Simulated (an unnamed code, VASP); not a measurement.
# MoS2: VASP beside the unnamed code, part 2 of 2

Aim: how closely do two programs agree when they are given the same cell, functional and k mesh? The cell is taken from a series of runs on this material, whose earlier steps may have relaxed, scaled, displaced or heated it; both programs get it as it stands.

VASP 6.6.1 and the unnamed code.

So far: Starting point; VASP: single point, PBE.

## (3) the unnamed code: single point, PBE

Level of this step: the unnamed code beside VASP: Kohn-Sham DFT, plane waves, PBE (unnamed code).

The unnamed code runs on its default PAW (the set named soft_2) files.

The same cell, functional, mesh and smearing now go to the unnamed code, which takes its cutoff from its data sets.

input.yaml

```yaml
crystal:
  lattice:
    - [6.3380000005, 0.0, 0.0]
    - [-3.1690000002, 5.4888690096, 0.0]
    - [0.0, 0.0, 18.130296]
  atoms:
    - { symbol: S, position: [0.3333333333, 0.1666666667, 0.5861096553] }
    - { symbol: S, position: [0.3333333333, 0.6666666667, 0.5861096553] }
    - { symbol: S, position: [0.8333333333, 0.1666666667, 0.5861096553] }
    - { symbol: S, position: [0.8333333333, 0.6666666667, 0.5861096553] }
    - { symbol: Mo, position: [0.1666666667, 0.3333333333, 0.5] }
    - { symbol: Mo, position: [0.1666666667, 0.8333333333, 0.5] }
    - { symbol: Mo, position: [0.6666666667, 0.3333333333, 0.5] }
    - { symbol: Mo, position: [0.6666666667, 0.8333333333, 0.5] }
    - { symbol: S, position: [0.3333333333, 0.1666666667, 0.4138903447] }
    - { symbol: S, position: [0.3333333333, 0.6666666667, 0.4138903447] }
    - { symbol: S, position: [0.8333333333, 0.1666666667, 0.4138903447] }
    - { symbol: S, position: [0.8333333333, 0.6666666667, 0.4138903447] }
kpoints:
  mp_grid: { grid: [6, 6, 1] }
scf:
  occupations: { method: fermi_dirac, width: 0.02 }
  n_extra_bands: 8
hamiltonian:
  xc: pbe
  pseudopotentials: { kind: paw }
output:
  forces: true
  write_potential: true
  volumetric_format: []
  core_levels:
    shells: { Mo: "3d", S: "2p" }
    counted_from: conduction_bottom
    add_spin: always
```

On the command line:

```console
> dft run input.yaml --threads 2 --pin off --max-ram 4096MiB --backend cpu --events-out ev --progress --plain --runs-dir out
```

Numbers of over 12 decimals in the logs are rounded to 6 here.

Log:

```text
scf.n_extra_bands = 8 over 52 filled bands (N_el = 104.0): the run solves 60 bands
Engine: dft, aarch64-unknown-linux-gnu
Pseudopotentials: kind: paw
Pseudopotential: S, paw, valence charge 6, recommended cutoff 420 eV (normal), S.paw
Pseudopotential: Mo, paw, valence charge 14, recommended cutoff 420 eV (normal), Mo.paw
Functional definition: PBE
  parameter kappa = 0.804
  parameter beta = 0.066725
  exchange = pbe_x(kappa = kappa, mu = beta*pi^2/3)
  correlation = pbe_c(beta = beta)
Crystal: 12 atoms, lattice volume = 630.725 Å³
Basis set: ecut = 420 eV, 12373 PW (Γ), exchange–correlation on 90×90×250 points (8 copies of the dense FFT grid, shifted against one another)
Bands: 60, of which v1, the nominal top of the filled ones, is band 52 counted from 1 (51 counted from 0)
Symmetry: 48 space group operations
Space group: P-6m2 (ITA 187), of the structure as read, at distance tolerance 8.6e-5 Å
k-points: 7 of 36 (time reversal used)
Non-local potential: S, projectors of the file, l = 0: 2, l = 1: 2, l = 2: 2
Non-local potential: Mo, projectors of the file, l = 0: 3, l = 1: 2, l = 2: 2, l = 3: 1
PAW form: soft (Blöchl's): semilocal exchange-correlation on the pseudo side does not see the compensation charge
PAW one-centre angular grid: S, 110 points (default); XC on 64 Gauss nodes
PAW one-centre angular grid: Mo, 590 points (default); XC on 64 Gauss nodes
Initial density: superposition of atomic densities (neutral atoms: chi_scale 0, normalization atom), corrected by the library's trained network
Initial wavefunctions: pseudopotential atomic-orbital guess
Functional: x = pbe(κ = 0.804, μ = 0.219515), c = pbe(β = 0.066725)
SCF iter   1: F=—  HF=-27051.220322 eV  |F-HF|=—  |Δ(HF+E_count)|=         —  Δρ=3.21e-3  dr2=2.28e-2  ethr=1.77e-3  ⟨swp⟩=8.4  Hψ=1875  notcnv=0
preconditioner: auto → Resta (q_TF=auto, 2.020 Å⁻¹)  ε∞=3.9  [insulator: Δε(μ)=1.720 eV  Ē_g=7.417 eV  σ=0.020 eV  W_gap=1.00  n_scr=82 (ndim 8)  ℏωp=12.5 eV  f_vac=0.632  D(μ)=0.00/eV (n_scr^D=0)  ε∞_Penn≈3.9  vacuum switching on, ρ_ref=4.0e-3 e/Å³]
SCF iter   2: F=—  HF=-27051.240979 eV  |F-HF|=—  |Δ(HF+E_count)|=   2.07e-2  Δρ=1.80e-3  dr2=8.28e-3  ethr=2.19e-5  ⟨swp⟩=2.4  Hψ=871  notcnv=0  defer=20
SCF iter   3: F=—  HF=-27051.250320 eV  |F-HF|=—  |Δ(HF+E_count)|=   9.34e-3  Δρ=9.43e-4  dr2=4.82e-3  ethr=7.96e-6  ⟨swp⟩=2.0  Hψ=628  notcnv=0  defer=20
SCF iter   4: F=—  HF=-27051.252467 eV  |F-HF|=—  |Δ(HF+E_count)|=   2.15e-3  Δρ=7.96e-5  dr2=7.27e-5  ethr=4.63e-6  ⟨swp⟩=2.0  Hψ=618  notcnv=0  defer=20
SCF iter   5: F=—  HF=-27051.251896 eV  |F-HF|=—  |Δ(HF+E_count)|=   5.71e-4  Δρ=4.64e-5  dr2=2.81e-5  ethr=6.99e-8  ⟨swp⟩=3.3  Hψ=884  notcnv=0  defer=20
SCF iter   6: F=—  HF=-27051.251891 eV  |F-HF|=—  |Δ(HF+E_count)|=   5.33e-6  Δρ=1.72e-5  dr2=2.83e-6  ethr=2.70e-8  ⟨swp⟩=2.0  Hψ=526  notcnv=0  defer=20
SCF iter   7: F=-27051.251891 eV  HF=-27051.251891 eV  |F-HF|=1.46e-9  |Δ(HF+E_count)|=   2.30e-7  Δρ=2.81e-6  dr2=2.68e-8  ethr=9.62e-11  ⟨swp⟩=15.7  Hψ=4050  notcnv=0
SCF 1 converged in 7 iterations: F = -27051.251891 eV  dr2 = 2.68e-8
  greatest PAW one-centre occupation: 0.998 electrons in one spin orbital (limit 2), on the Mo atom at site 7 (counted from 0), in its partial waves of l = 0
── core hole 1/2: 2p of S 0 ──
── 2p of S 0: 162.687 eV over the cell without the hole, in 14 iterations ──
── core hole 2/2: 3d of Mo 4 ──
── 3d of Mo 4: 228.561 eV over the cell without the hole, in 17 iterations ──
SCF converged after 7 iterations
Free energy (F): -27051.251891 eV
Harris-Foulkes:  -27051.251891 eV  (|F-HF|=1.46e-9)
Internal energy: -27051.251891 eV  (E = F + TS)
E sigma→0 (E₀):  -27051.251891 eV
Fermi energy:    0.407774 eV
--- Per-component energies (eV) ---
  E_band       = -1733.508834
  E_kinetic    = 2623.215783
  E_local      = -56093.547793  (includes V_loc(G=0)·N_el)
  E_nonlocal   = 796.465226
  E_hartree    = 26586.446510
  E_xc         = -1513.474886
  E_vxc        = -1619.172566  (∫ρ·V_xc dr)
  E_paw        = -17606.111727  (= ΣΔE_a)
  E_vpaw       = -613.350766  (= ΣTr[D̂ρ^β])
  E_aug_tail   = 0.000167  (compensation charges beyond the density's cutoff)
  E_ewald      = 18155.754830
  E_smearing   = -0.000000  (= −TS)
  E_closure    = -0.000000  (closes the sum)
  Σ components = -27051.251891   (vs F -27051.251891, Δ=0.00e0)
--- Forces (eV/Å), atoms counted from 1 ---
  atom   1  S     -0.00000000    -0.00000000     0.12637150
  atom   2  S     -0.00000000    -0.00000000     0.12637150
  atom   3  S     -0.00000000    -0.00000000     0.12637150
  atom   4  S      0.00000000    -0.00000000     0.12637150
  atom   5  Mo     0.00000000    -0.00000000    -0.00000000
  atom   6  Mo     0.00000000    -0.00000000    -0.00000000
  atom   7  Mo     0.00000000    -0.00000000    -0.00000000
  atom   8  Mo    -0.00000000    -0.00000000    -0.00000000
  atom   9  S      0.00000000    -0.00000000    -0.12637150
  atom  10  S      0.00000000    -0.00000000    -0.12637150
  atom  11  S      0.00000000    -0.00000000    -0.12637150
  atom  12  S     -0.00000000    -0.00000000    -0.12637150
  max |Σ_I F_I| component: 1.23e-16 eV/Å
--- Band table (eV; the first three rows and the last of 7) ---
  k-point 0: bands = [... 48 lower, -1.0766, -1.0766, -1.0766, -0.4687, 1.8450, 1.8450, 1.8450, 2.3569, ... 4 higher]
  k-point 1: bands = [... 48 lower, -1.2467, -0.9421, -0.9421, -0.5176, 1.8114, 1.8538, 1.8538, 2.1961, ... 4 higher]
  k-point 2: bands = [... 48 lower, -1.4236, -0.9373, -0.9373, -0.7455, 1.8017, 1.8017, 1.8057, 1.8741, ... 4 higher]
  k-point 6: bands = [... 48 lower, -1.2355, -1.2355, -1.2355, -0.4556, 1.2645, 1.5016, 1.5016, 1.5016, ... 4 higher]
--- Core levels from the conduction bottom, as differences alone (as output.core_levels.counted_from types it; a hole's nearest image at 6.3 Å) ---
  the holes have spin, as output.core_levels.add_spin types it
  atom         alike  shell      binding/eV   shift/eV difference/eV images/eV   SCF
  S 0              8     2p               –     +0.000       162.687         –    14
  Mo 4             4     3d               –     +0.000       228.561         –    17
  the dataset of S with a 2p hole: scattering error 0.001 eV (0.001 eV in the local channel); free atom: scalar-relativistic, large and small components
  the two lines of S's 2p: 2p1/2 +0.804 eV and 2p3/2 -0.402 eV off its levels, 1 : 2 in strength
  the dataset of Mo with a 3d hole: scattering error 0.005 eV; free atom: scalar-relativistic, large and small components
  the two lines of Mo's 3d: 3d3/2 +1.908 eV and 3d5/2 -1.272 eV off its levels, 2 : 3 in strength
```

Run time: 85 s. Hardware: 2 threads of Arm Neoverse V2, shared host; peak memory 1.2 GiB.

In the SCF lines HF is the Harris–Foulkes energy and dr2 the Hartree energy of the density residual, in eV; the loop may stop once dr2 is under the threshold and the program's other checks hold. Hψ counts applications of the Hamiltonian.

## (4) Differences

Known differences besides the potentials themselves: the cutoff is 420 eV in the unnamed code and 400 eV in VASP. Total energies have different zeros and are not compared.

Both answers:

| quantity | unnamed code | VASP | difference |
| --- | --- | --- | --- |
| gap on the k mesh (eV) | 1.720 | 1.724 | -0.004 |

Forces on 7 of the 12 atoms, those with the largest forces and the largest differences (eV/Å; atoms numbered as in POSCAR):

| atom | unnamed code x, y, z | VASP x, y, z |
| --- | --- | --- |
| S1 | 0.000, 0.000, 0.126 | 0.000, 0.000, 0.118 |
| S2 | 0.000, 0.000, 0.126 | 0.000, 0.000, 0.118 |
| S3 | 0.000, 0.000, 0.126 | 0.000, 0.000, 0.118 |
| S4 | 0.000, 0.000, 0.126 | 0.000, 0.000, 0.118 |
| S5 | 0.000, 0.000, -0.126 | 0.000, 0.000, -0.118 |
| S6 | 0.000, 0.000, -0.126 | 0.000, 0.000, -0.118 |
| S7 | 0.000, 0.000, -0.126 | 0.000, 0.000, -0.118 |

The forces differ by 4.1 meV/Å r.m.s., which is 7.3 % of the r.m.s. force of 0.056 eV/Å (both taken over all components). A gap on the mesh is an upper bound, since the band edges may lie between its points. Where the cell holds vacuum, a pressure given here is an average over it and none of the material.

## (5) Results

| Quantity | Value |
| --- | --- |
| r.m.s. force difference (single point, PBE) | 4.1 meV/Å |

In words: The r.m.s. force difference is 4.1 meV/Å (single point, PBE), within the 12 meV/Å picked in this series as the mark of a large difference. How closely two codes agree says nothing of how well the functional describes the real material.

[Lines on the potential files, build, host, timing and source positions are cut from VASP's logs without a mark.]

[Logs are printed without paths, hosts, clocks, repeated set-up lines and the standing remarks that a program may print on its own settings, such as how far it seeks lower states.]

[Hosts, paths, dates, database ids (printed as entryN), source tags and the programs' standing remarks are cut or masked in the printed files.]

[VASP runs that did not converge can be left out without a line of their own.]
